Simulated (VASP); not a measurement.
# Ta4Cu3N8 (a cell with a defect) in VASP: further runs

One crystal, Ta4Cu3N8 (a cell with a defect), is run at these levels: PBEsol; tasks: single point.

Program: VASP 6.6.1. These are calculated values, not measurements. Logs are shortened: lines on timing, memory, paths and dates and some standing lists are left out, and cuts for length are marked.

### Step 1. The structure

The cell holds a defect, 15 atoms: a = 6.985 Å, b = 6.985 Å, c = 6.985 Å, α = 54.51°, β = 54.51°, γ = 54.51°.

### Step 2. Single point, PBEsol

The input, INCAR:

```
SYSTEM = Ta4Cu3N8
PREC     = Accurate       ! precision mode
ENCUT    = 520            ! plane-wave cutoff, eV
EDIFF    = 1E-6           ! SCF threshold, eV
ISMEAR   = -1             ! smearing method
SIGMA    = 0.05           ! smearing width, eV
LREAL    = Auto         
LASPH    = .True.         ! aspherical terms in the spheres
NELM     = 80             ! most SCF steps
ALGO     = Normal         ! electronic algorithm
ISIF     = 2              ! what is computed and relaxed
LWAVE    = .False.        ! write WAVECAR
LCHARG   = .False.        ! write CHGCAR
GGA      = PS             ! functional
NBANDS   = 72             ! bands
```

The input, KPOINTS:

```
Automatic mesh
0
Gamma
  2 2 2
  0 0 0
```

The input, POSCAR:

```
Ta4Cu3N8
1.0
   -3.1987200000     -1.8467820000      5.9289200000
    3.1987200000     -1.8467820000      5.9289200000
    0.0000000000      3.6935640000      5.9289200000
Ta Cu N
4 3 8
Direct
    0.4951938792      0.5090744314      0.5031900460
   -0.0157826785      0.0077579878      0.4896301095
    0.0116709344      0.4748249460     -0.0144706211
    0.5256890666      0.0056998209      0.0105479240
   -0.0201183636     -0.0507243560      0.0609083640
    0.5229560958      0.0124706516      0.4730705843
   -0.0469592072      0.5339919232      0.5095737486
    0.1196036908      0.0846834727      0.0936423076
    0.9092177908      0.9246302057      0.8541120367
    0.6025831891      0.6259050178      0.1255020646
    0.3720589625      0.4150761694      0.8779235972
    0.6309423310      0.1077017848      0.5856442876
    0.3960995275      0.8815437052      0.4063902844
    0.0813320771      0.6107000743      0.6048988242
    0.8716343375      0.4033532751      0.3976441652
```

Potentials or basis: VASP PAW PBE potentials, release 64 (Ta_pv, Cu, N).

Run with:

```sh
$ cat potpaw_PBE.64/Ta_pv/POTCAR potpaw_PBE.64/Cu/POTCAR potpaw_PBE.64/N/POTCAR > POTCAR
$ mpirun -np 1 vasp_std > vasp.out
```

OUTCAR:

```text
SYSTEM = Ta4Cu3N8
   PREC = Accurate
   ENCUT = 520
   EDIFF = 1E-6
   ISMEAR = -1
   LREAL = Auto
   LASPH = .True.
   NELM = 80
   ISIF = 2
   GGA = PS

 ion  position               nearest neighbor table
   1  0.495  0.509  0.503-  11 2.02  10 2.03  13 2.03  15 2.03  12 2.18  14 2.28   3 3.10   2 3.17
                             4 3.17   2 3.23   4 3.24   3 3.32
   2  0.984  0.008  0.490-  12 1.91   9 2.04  14 2.16   8 2.16  15 2.16  13 2.26   3 3.11   4 3.16
                             1 3.17   1 3.23   4 3.29   3 3.30
   3  0.012  0.475  0.986-  11 2.01  14 2.08   8 2.11  10 2.17  15 2.26   9 2.46   1 3.10   2 3.11
                             4 3.17   4 3.28   2 3.30   1 3.32
   4  0.526  0.006  0.011-   9 2.06  10 2.08  13 2.11  11 2.17   8 2.31  12 2.34   2 3.16   5 3.17
                             3 3.17   1 3.17   1 3.24   3 3.28   2 3.29
   5  0.980  0.949  0.061-   8 1.87   9 1.89   7 2.77   4 3.17
   6  0.523  0.012  0.473-  12 1.87  13 1.94
   7  0.953  0.534  0.510-  14 1.79  15 1.93   5 2.77
   8  0.120  0.085  0.094-   5 1.87   3 2.11   2 2.16   4 2.31
   9  0.909  0.925  0.854-   5 1.89   2 2.04   4 2.06   3 2.46
  10  0.603  0.626  0.126-   1 2.03   4 2.08   3 2.17
  11  0.372  0.415  0.878-   3 2.01   1 2.02   4 2.17
  12  0.631  0.108  0.586-   6 1.87   2 1.91   1 2.18   4 2.34
  13  0.396  0.882  0.406-   6 1.94   1 2.03   4 2.11   2 2.26
  14  0.081  0.611  0.605-   7 1.79   3 2.08   2 2.16   1 2.28
  15  0.872  0.403  0.398-   7 1.93   1 2.03   2 2.16   3 2.26

  LATTYP: Found a trigonal (rhomboedric) cell.
 ALAT       =     6.9853064185
 COS(alpha) =     0.5806162793

  Lattice vectors:

 A1 = (  -3.1987200000,  -1.8467820000,   5.9289200000)
 A2 = (   3.1987200000,  -1.8467820000,   5.9289200000)
 A3 = (   0.0000000000,   3.6935640000,   5.9289200000)

Analysis of symmetry for initial positions (statically):
=====================================================================
 Subroutine PRICEL returns:
 Original cell was already a primitive cell.

 Routine SETGRP: Setting up the symmetry group for a
 trigonal (rhombohedral) supercell.

 Subroutine GETGRP returns: Found  1 space group operations
 (whereof  1 operations were pure point group operations)
 out of a pool of 12 trial point group operations.

The static configuration has the point symmetry C_1 .

Analysis of symmetry for dynamics (positions and initial velocities):
=====================================================================
 Subroutine PRICEL returns:
 Original cell was already a primitive cell.
[... 134 lines left out ...]
   IALGO  =     38    algorithm
   IMIX   =      4    mixing-type and parameters
     AMIX     =   0.40;   BMIX     =  1.00
     AMIX_MAG =   1.60;   BMIX_MAG =  1.00
  volume/ion in A,a.u.               =      14.01        94.54
  Fermi-wavevector in a.u.,A,eV,Ry     =   1.346782  2.545048 24.678534  1.813821
  Thomas-Fermi vector in A             =   2.474586
   LORBIT       =      0    0 simple, 1 ext, 2 COOP (PROOUT), +10 PAW based schemes
   GGA     = PS    functional components
   LHFCALC =     F    Hartree Fock is set to
   AEXX    =    0.0000 exact exchange contribution
   IVDW    =     0    specifies the selected vdW correction
   LEPSILON=     F    determine dielectric tensor
   LRPA    =     F    only Hartree local field effects (RPA)
 non-spin polarized calculation
  energy-cutoff  :      520.00
  volume of cell :      210.14
 maximum number of plane-waves:      5666
 NGX is ok and might be reduce to    54
   NGX = 25   NGY = 25   NGZ = 25

 number of electron     117.0000006 magnetization

 Free energy of the ion-electron system (eV)
  ---------------------------------------------------
  ext. energy  EPLUGINS =         0.00000000
  ---------------------------------------------------
  free energy    TOTEN  =      -138.44296310 eV

  energy without entropy =     -138.38396149  energy(sigma->0) =     -138.41346229

 E-fermi :   3.2128     XC(G=0): -10.8844

 val. band max:        3.1968596143   @ k =  -0.0000  -0.0000   0.5000
 cond. band min:       3.2755059213   @ k =   0.5000   0.5000  -0.0000
 fundamental gap:      0.0786463070
 Fermi energy:         3.2128373921

 k-point     1 :       0.0000    0.0000    0.0000
  band No.  band energies     occupation
      1     -31.9424      2.00000
      2     -31.9234      2.00000
      3     -31.8890      2.00000
      4     -31.7263      2.00000
      5     -31.6400      2.00000
      6     -31.5935      2.00000
[... 573 lines left out ...]
     69       7.0792      0.00000
     70       7.1602      0.00000
 [bands above 70 left out]

------------------------ aborting loop because EDIFF is reached ----------------------------------------

  FORCE on cell =-STRESS in cart. coord.  units (eV):
  Direction    XX          YY          ZZ          XY          YZ          ZX
  --------------------------------------------------------------------------------------
  -------------------------------------------------------------------------------------
  Total      -12.1912846    -12.1585476    -15.2346065      0.9077845      1.1534928     -3.2748042
  in kB      -92.9482793    -92.6986869   -116.1510456      6.9210925      8.7944115    -24.9676241
  external PRESSURE =    -100.5993372 kB  Pullay stress =       0.0000000 kB

 VOLUME and BASIS-vectors are now :
 -----------------------------------------------------------------------------
  energy-cutoff  :      520.00
  volume of cell :      210.14
      direct lattice vectors                 reciprocal lattice vectors
    -3.198720000 -1.846782000  5.928920000    -0.156312525 -0.090247071  0.056221594
     3.198720000 -1.846782000  5.928920000     0.156312525 -0.090247071  0.056221594
     0.000000000  3.693564000  5.928920000     0.000000000  0.180494142  0.056221594

 POSITION                                       TOTAL-FORCE (eV/Angst)
 -----------------------------------------------------------------------------------
      0.04440      0.00390      8.93760        -0.215800     -0.921037     -0.320535
     -3.12342     -0.02348      8.78432        -0.493455      0.181185      0.376796
      1.48150      2.74166      8.72752         0.272559      0.389306     -0.556248
     -1.66330     -0.94240      3.21310        -0.681046      0.898838     -0.524274
     -0.09790     -3.33776     11.79894         0.177303     -0.472816     -0.317363
     -1.63290      0.75850      5.97930        -0.220292      0.207617     -0.590954
     -1.34042     -0.86408     11.83772        -0.132523     -0.278379     -1.501053
     -0.11170     -0.03140      1.76640         1.109479     -0.550726      1.747631
      0.04930     -0.23200     15.93670         0.189527      1.282412      0.067581
      0.07460     -1.80520      8.02770         0.081499     -1.760812     -0.095942
      0.13760      1.78900      9.87200        -0.583176      1.425224     -0.459342
     -1.67370      0.79900      7.85160         1.360176      1.358562     -1.312591
      1.55280     -0.85850      9.98450         0.904554     -1.350364      1.180560
      1.69330      0.95620      7.68940        -0.460749      0.213506      1.354603
     -1.49790     -0.88590      9.91690        -1.308057     -0.622516      0.951131
 -----------------------------------------------------------------------------------
    total drift:                               -0.002094      0.000694     -0.001770

  FREE ENERGIE OF THE ION-ELECTRON SYSTEM (eV)
  ---------------------------------------------------
  free  energy   TOTEN  =      -138.4429630962 eV

  energy  without entropy=     -138.3839614930  energy(sigma->0) =     -138.41346229
```

stdout:

```text
POSCAR found type information on POSCAR TaCuN
 POSCAR found :  3 types and      15 ions
 scaLAPACK will be used
 -----------------------------------------------------------------------------
|                                                                             |
|                                                                             |
|     You enforced a specific xc type in the INCAR file but a different       |
|     I HOPE YOU KNOW WHAT YOU ARE DOING!                                     |
|                                                                             |
 -----------------------------------------------------------------------------

 LDA part: xc-table for (Slater+PW92), standard interpolation
 POSCAR, INCAR and KPOINTS ok, starting setup
 FFT: planning ... GRIDC
 FFT: planning ... GRID_SOFT
 FFT: planning ... GRID
 WAVECAR not read
 entering main loop
```

It took 15 min on 1 thread of AMD EPYC 7R43 (Zen 3), shared host; peak memory 0.37 GiB.

Results:

```yaml
Free_energy: -138.4430 eV
Pressure: -10.1 GPa
Largest_force: 2.328 eV/Å
Band_gap_on_the_k_mesh: none (metal or under the smearing width)
```

Forces in eV/Å, atoms in the order of the input:
```
Ta  -0.216 -0.921 -0.321
Ta  -0.493  0.181  0.377
Ta   0.273  0.389 -0.556
Ta  -0.681  0.899 -0.524
Cu   0.177 -0.473 -0.317
Cu  -0.220  0.208 -0.591
Cu  -0.133 -0.278 -1.501
N    1.109 -0.551  1.748
N    0.190  1.282  0.068
N    0.081 -1.761 -0.096
N   -0.583  1.425 -0.459
N    1.360  1.359 -1.313
N    0.905 -1.350  1.181
N   -0.461  0.214  1.355
N   -1.308 -0.623  0.951
```

Stress tensor (GPa, compression positive):
```
 -9.29   0.69  -2.50
  0.69  -9.27   0.88
 -2.50   0.88 -11.62
```

Levels at points of the mesh, in eV from the Fermi level:
```
           k point  band 57  band 58  band 59  band 60  band 61  band 62
(0.00, 0.00, 0.00)    -0.44    -0.39    -0.08     1.42     1.57     1.91
(0.50, 0.00, 0.00)    -0.57    -0.29    -0.03     1.56     1.94     2.12
(0.00, 0.50, 0.00)    -0.58    -0.17    -0.05     1.62     2.04     2.10
(0.00, 0.00, 0.50)    -0.69    -0.08    -0.02     1.70     1.81     2.07
(0.50, 0.50, 0.00)    -0.48    -0.35     0.06     1.62     1.77     2.13
(0.50, 0.00, 0.50)    -0.49    -0.26    -0.18     1.52     1.91     2.23
(0.00, 0.50, 0.50)    -0.44    -0.27    -0.16     1.38     1.85     2.24
(0.50, 0.50, 0.50)    -0.23     0.08     0.11     1.34     1.46     1.94
```

Caveat: the k mesh is coarse (spacing up to 0.59 Å⁻¹), so the values aren't converged; the PAW data sets were made with another functional, which shifts forces and pressure a little; the run has no spin polarisation. Spin-orbit coupling is left out, which matters for the levels of Ta.

### Step 3. Single point, PBEsol

The input, INCAR:

```
SYSTEM = Ta4Cu3N8
ALGO     = Fast           ! electronic algorithm
EDIFF    = 1E-6           ! SCF threshold, eV
ENCUT    = 520            ! plane-wave cutoff, eV
GGA      = PS             ! functional
ISIF     = 2              ! what is computed and relaxed
ISMEAR   = -1             ! smearing method
LASPH    = .TRUE.         ! aspherical terms in the spheres
LCHARG   = .FALSE.        ! write CHGCAR
LREAL    = Auto         
LWAVE    = .FALSE.        ! write WAVECAR
NBANDS   = 72             ! bands
NELM     = 80             ! most SCF steps
PREC     = Accurate       ! precision mode
SIGMA    = 0.05           ! smearing width, eV
```

The input, KPOINTS:

```
k-points
0
G
  2 2 2
  0 0 0
```

The input, POSCAR:

```
Ta4Cu3N8
1.0
   -3.1987200000     -1.8467820000      5.9289200000
    3.1987200000     -1.8467820000      5.9289200000
    0.0000000000      3.6935640000      5.9289200000
Ta Cu N
4 3 8
Direct
    0.5046629098      0.5080392604      0.4967126979
   -0.0341154581      0.0059630733      0.5005487065
    0.0023455826      0.4780671212     -0.0175122093
    0.5433089955      0.0034993216      0.0031232050
   -0.0212582988     -0.0424855397      0.0710638901
    0.5350644379      0.0085725912      0.4596316944
   -0.0476586269      0.5521750566      0.4938947480
    0.0584358380      0.0948879188      0.1387699128
    0.9097474207      0.8742019525      0.9284164540
    0.6266157606      0.6005740939      0.1158372060
    0.3830670013      0.4011992542      0.8845030988
    0.5552660691      0.0979268835      0.6391672074
    0.3796656362      0.9213510604      0.4092779270
    0.1251823861      0.6050618379      0.5660120925
    0.9062765397      0.3791594429      0.4277765418
```

Potentials or basis: VASP PAW PBE potentials, release 64 (Ta_pv, Cu, N).

Run with:

```sh
$ cat potpaw_PBE.64/Ta_pv/POTCAR potpaw_PBE.64/Cu/POTCAR potpaw_PBE.64/N/POTCAR > POTCAR
$ mpirun -np 1 vasp_std > vasp.out
```

Wall time 14 min (1 thread of AMD EPYC 7R43 (Zen 3), shared host); peak memory 0.36 GiB.

It converged, with:

| Quantity | Value |
| --- | --- |
| Free energy | -136.9643 eV |
| Pressure | -12.9 GPa |
| Largest force | 4.103 eV/Å |
| Band gap on the k mesh | none (metal or under the smearing width) |

Forces in eV/Å, atoms in the order of the input:
```
Ta   1.147  0.572  0.631
Ta  -0.726 -1.744  0.703
Ta  -0.412 -0.005  0.368
Ta   0.776  0.993 -0.001
Cu  -0.033  0.024 -1.351
Cu  -0.167  0.299  0.244
Cu  -0.005 -0.114  0.746
N    0.895 -0.936  3.775
N    0.584 -0.472 -2.994
N    0.904 -0.295  0.963
N   -0.753  0.565 -1.197
N   -1.326 -0.759  3.309
N   -0.725 -0.246 -3.427
N    0.466  1.570  2.250
N   -0.623  0.549 -4.018
```

Stress tensor (GPa, compression positive):
```
-14.79   1.79  -0.61
  1.79 -14.22   0.68
 -0.61   0.68  -9.63
```

Levels at points of the mesh, in eV from the Fermi level:
```tsv
k point	band 55	band 56	band 57	band 58	band 59	band 60	band 61	band 62	band 63	band 64
(0.00, 0.00, 0.00)	-0.67	-0.62	-0.47	-0.34	-0.01	1.00	1.13	1.58	1.93	2.06
(0.50, 0.00, 0.00)	-0.91	-0.71	-0.59	-0.33	-0.03	1.33	1.72	1.95	2.19	2.50
(0.00, 0.50, 0.00)	-0.83	-0.57	-0.41	-0.22	-0.01	1.20	1.78	1.97	2.15	2.37
(0.00, 0.00, 0.50)	-0.87	-0.58	-0.50	-0.30	-0.10	1.17	1.65	2.00	2.20	2.37
(0.50, 0.50, 0.00)	-0.79	-0.70	-0.46	-0.27	-0.11	1.15	1.93	2.04	2.17	2.50
(0.50, 0.00, 0.50)	-0.78	-0.71	-0.54	-0.37	-0.11	1.08	1.77	1.95	2.31	2.56
(0.00, 0.50, 0.50)	-0.78	-0.65	-0.36	-0.29	0.03	1.19	1.66	1.85	2.28	2.77
(0.50, 0.50, 0.50)	-0.49	-0.43	-0.23	0.08	0.16	0.86	1.28	1.74	1.93	2.05
```

Caveat: the k mesh is coarse (spacing up to 0.59 Å⁻¹), so the values aren't converged; the PAW data sets were made with another functional, which shifts forces and pressure a little; the run has no spin polarisation. With open d or f shells a metallic result of PBEsol can be an artefact of self-interaction; +U or a hybrid may open a gap.

### Step 4. Single point, PBEsol

The input, INCAR:

```
SYSTEM = Ta4Cu3N8
PREC = Accurate
ENCUT = 520
EDIFF = 1E-7
ISMEAR = -1
SIGMA = 0.05
LREAL = Auto
LASPH = .True.
NELM = 100
ALGO = Fast
ISIF = 2
LWAVE = .False.
LCHARG = .False.
GGA = PS
NBANDS = 72
```

The input, KPOINTS:

```
Automatic mesh
0
Gamma
  2 2 2
  0 0 0
```

The input, POSCAR:

```
Ta4Cu3N8
1.0
   -3.1987200000     -1.8467820000      5.9289200000
    3.1987200000     -1.8467820000      5.9289200000
    0.0000000000      3.6935640000      5.9289200000
Ta Cu N
4 3 8
Direct
    0.4894197250      0.5243086806      0.4989585593
   -0.0284799253      0.0283240462      0.4997915632
   -0.0035225829      0.4816089697     -0.0275827538
    0.5308179739     -0.0021139488      0.0038718909
   -0.0016451323     -0.0608875793      0.0596485438
    0.5414966891     -0.0245422265      0.4899068207
    0.0206378570      0.5014864464      0.4853441731
    0.0737048058      0.1008719227      0.1030455029
    0.9208925624      0.8975707337      0.8777444449
    0.5594123440      0.6441337326      0.1421627540
    0.3425571853      0.3602205007      0.9462072894
    0.6122846424      0.0953903847      0.6346773744
    0.3748716768      0.8835438957      0.4373064140
    0.1016943585      0.5921092744      0.6258464889
    0.8922037019      0.3919410969      0.3971057493
```

Run with:

```sh
$ cat potpaw_PBE.64/Ta_pv/POTCAR potpaw_PBE.64/Cu/POTCAR potpaw_PBE.64/N/POTCAR > POTCAR
$ mpirun -np 1 vasp_std > vasp.out
```

Wall time 22 min (1 thread of AMD EPYC 7R43 (Zen 3), shared host); peak memory 0.36 GiB.

Results (log left out):

```yaml
Free_energy: -137.8613 eV
Pressure: -6.4 GPa
Largest_force: 3.756 eV/Å
Band_gap_on_the_k_mesh: none (metal or under the smearing width)
```

Forces on the atoms (eV/Å):
```
Ta  -0.068 -0.367  0.325
Ta  -0.673 -0.828  0.656
Ta  -0.725  3.349  1.538
Ta   0.203  0.384  0.549
Cu   0.125 -0.031 -2.100
Cu   0.177  0.203  0.508
Cu   0.398  0.013 -0.865
N    0.695  0.443  3.248
N    0.762  1.138 -1.196
N   -1.702 -0.185 -0.353
N    0.588 -1.221  0.455
N    0.429  0.032 -1.897
N   -0.094 -0.670  0.495
N    0.035 -2.869 -1.690
N   -0.149  0.609  0.326
```

Stress tensor (GPa, compression positive):
```
-7.63  0.09  2.32
 0.09 -3.87  0.70
 2.32  0.70 -7.62
```

Levels at points of the mesh, in eV from the Fermi level:
```
           k point  band 55  band 56  band 57  band 58  band 59  band 60  band 61  band 62  band 63  band 64
(0.00, 0.00, 0.00)    -0.72    -0.60    -0.43    -0.31    -0.05     1.68     1.84     1.98     2.44     2.76
(0.50, 0.00, 0.00)    -0.70    -0.68    -0.46    -0.04     0.04     1.72     2.04     2.33     2.51     2.62
(0.00, 0.50, 0.00)    -0.74    -0.51    -0.47    -0.25    -0.15     1.60     1.66     2.29     2.65     2.84
(0.00, 0.00, 0.50)    -0.74    -0.64    -0.36    -0.21    -0.13     1.85     2.46     2.50     2.62     2.90
(0.50, 0.50, 0.00)    -0.55    -0.45    -0.22    -0.12    -0.04     1.82     2.15     2.53     2.78     2.94
(0.50, 0.00, 0.50)    -0.69    -0.51    -0.27    -0.21    -0.18     1.49     1.61     2.41     2.70     2.99
(0.00, 0.50, 0.50)    -0.60    -0.42    -0.35    -0.24    -0.02     1.53     1.89     2.29     2.54     3.07
(0.50, 0.50, 0.50)    -0.31    -0.23    -0.17     0.03     0.23     1.65     1.79     2.05     2.39     2.77
```

Caveat: the k mesh is coarse (spacing up to 0.59 Å⁻¹), so the values aren't converged; the PAW data sets were made with another functional, which shifts forces and pressure a little; the run has no spin polarisation.
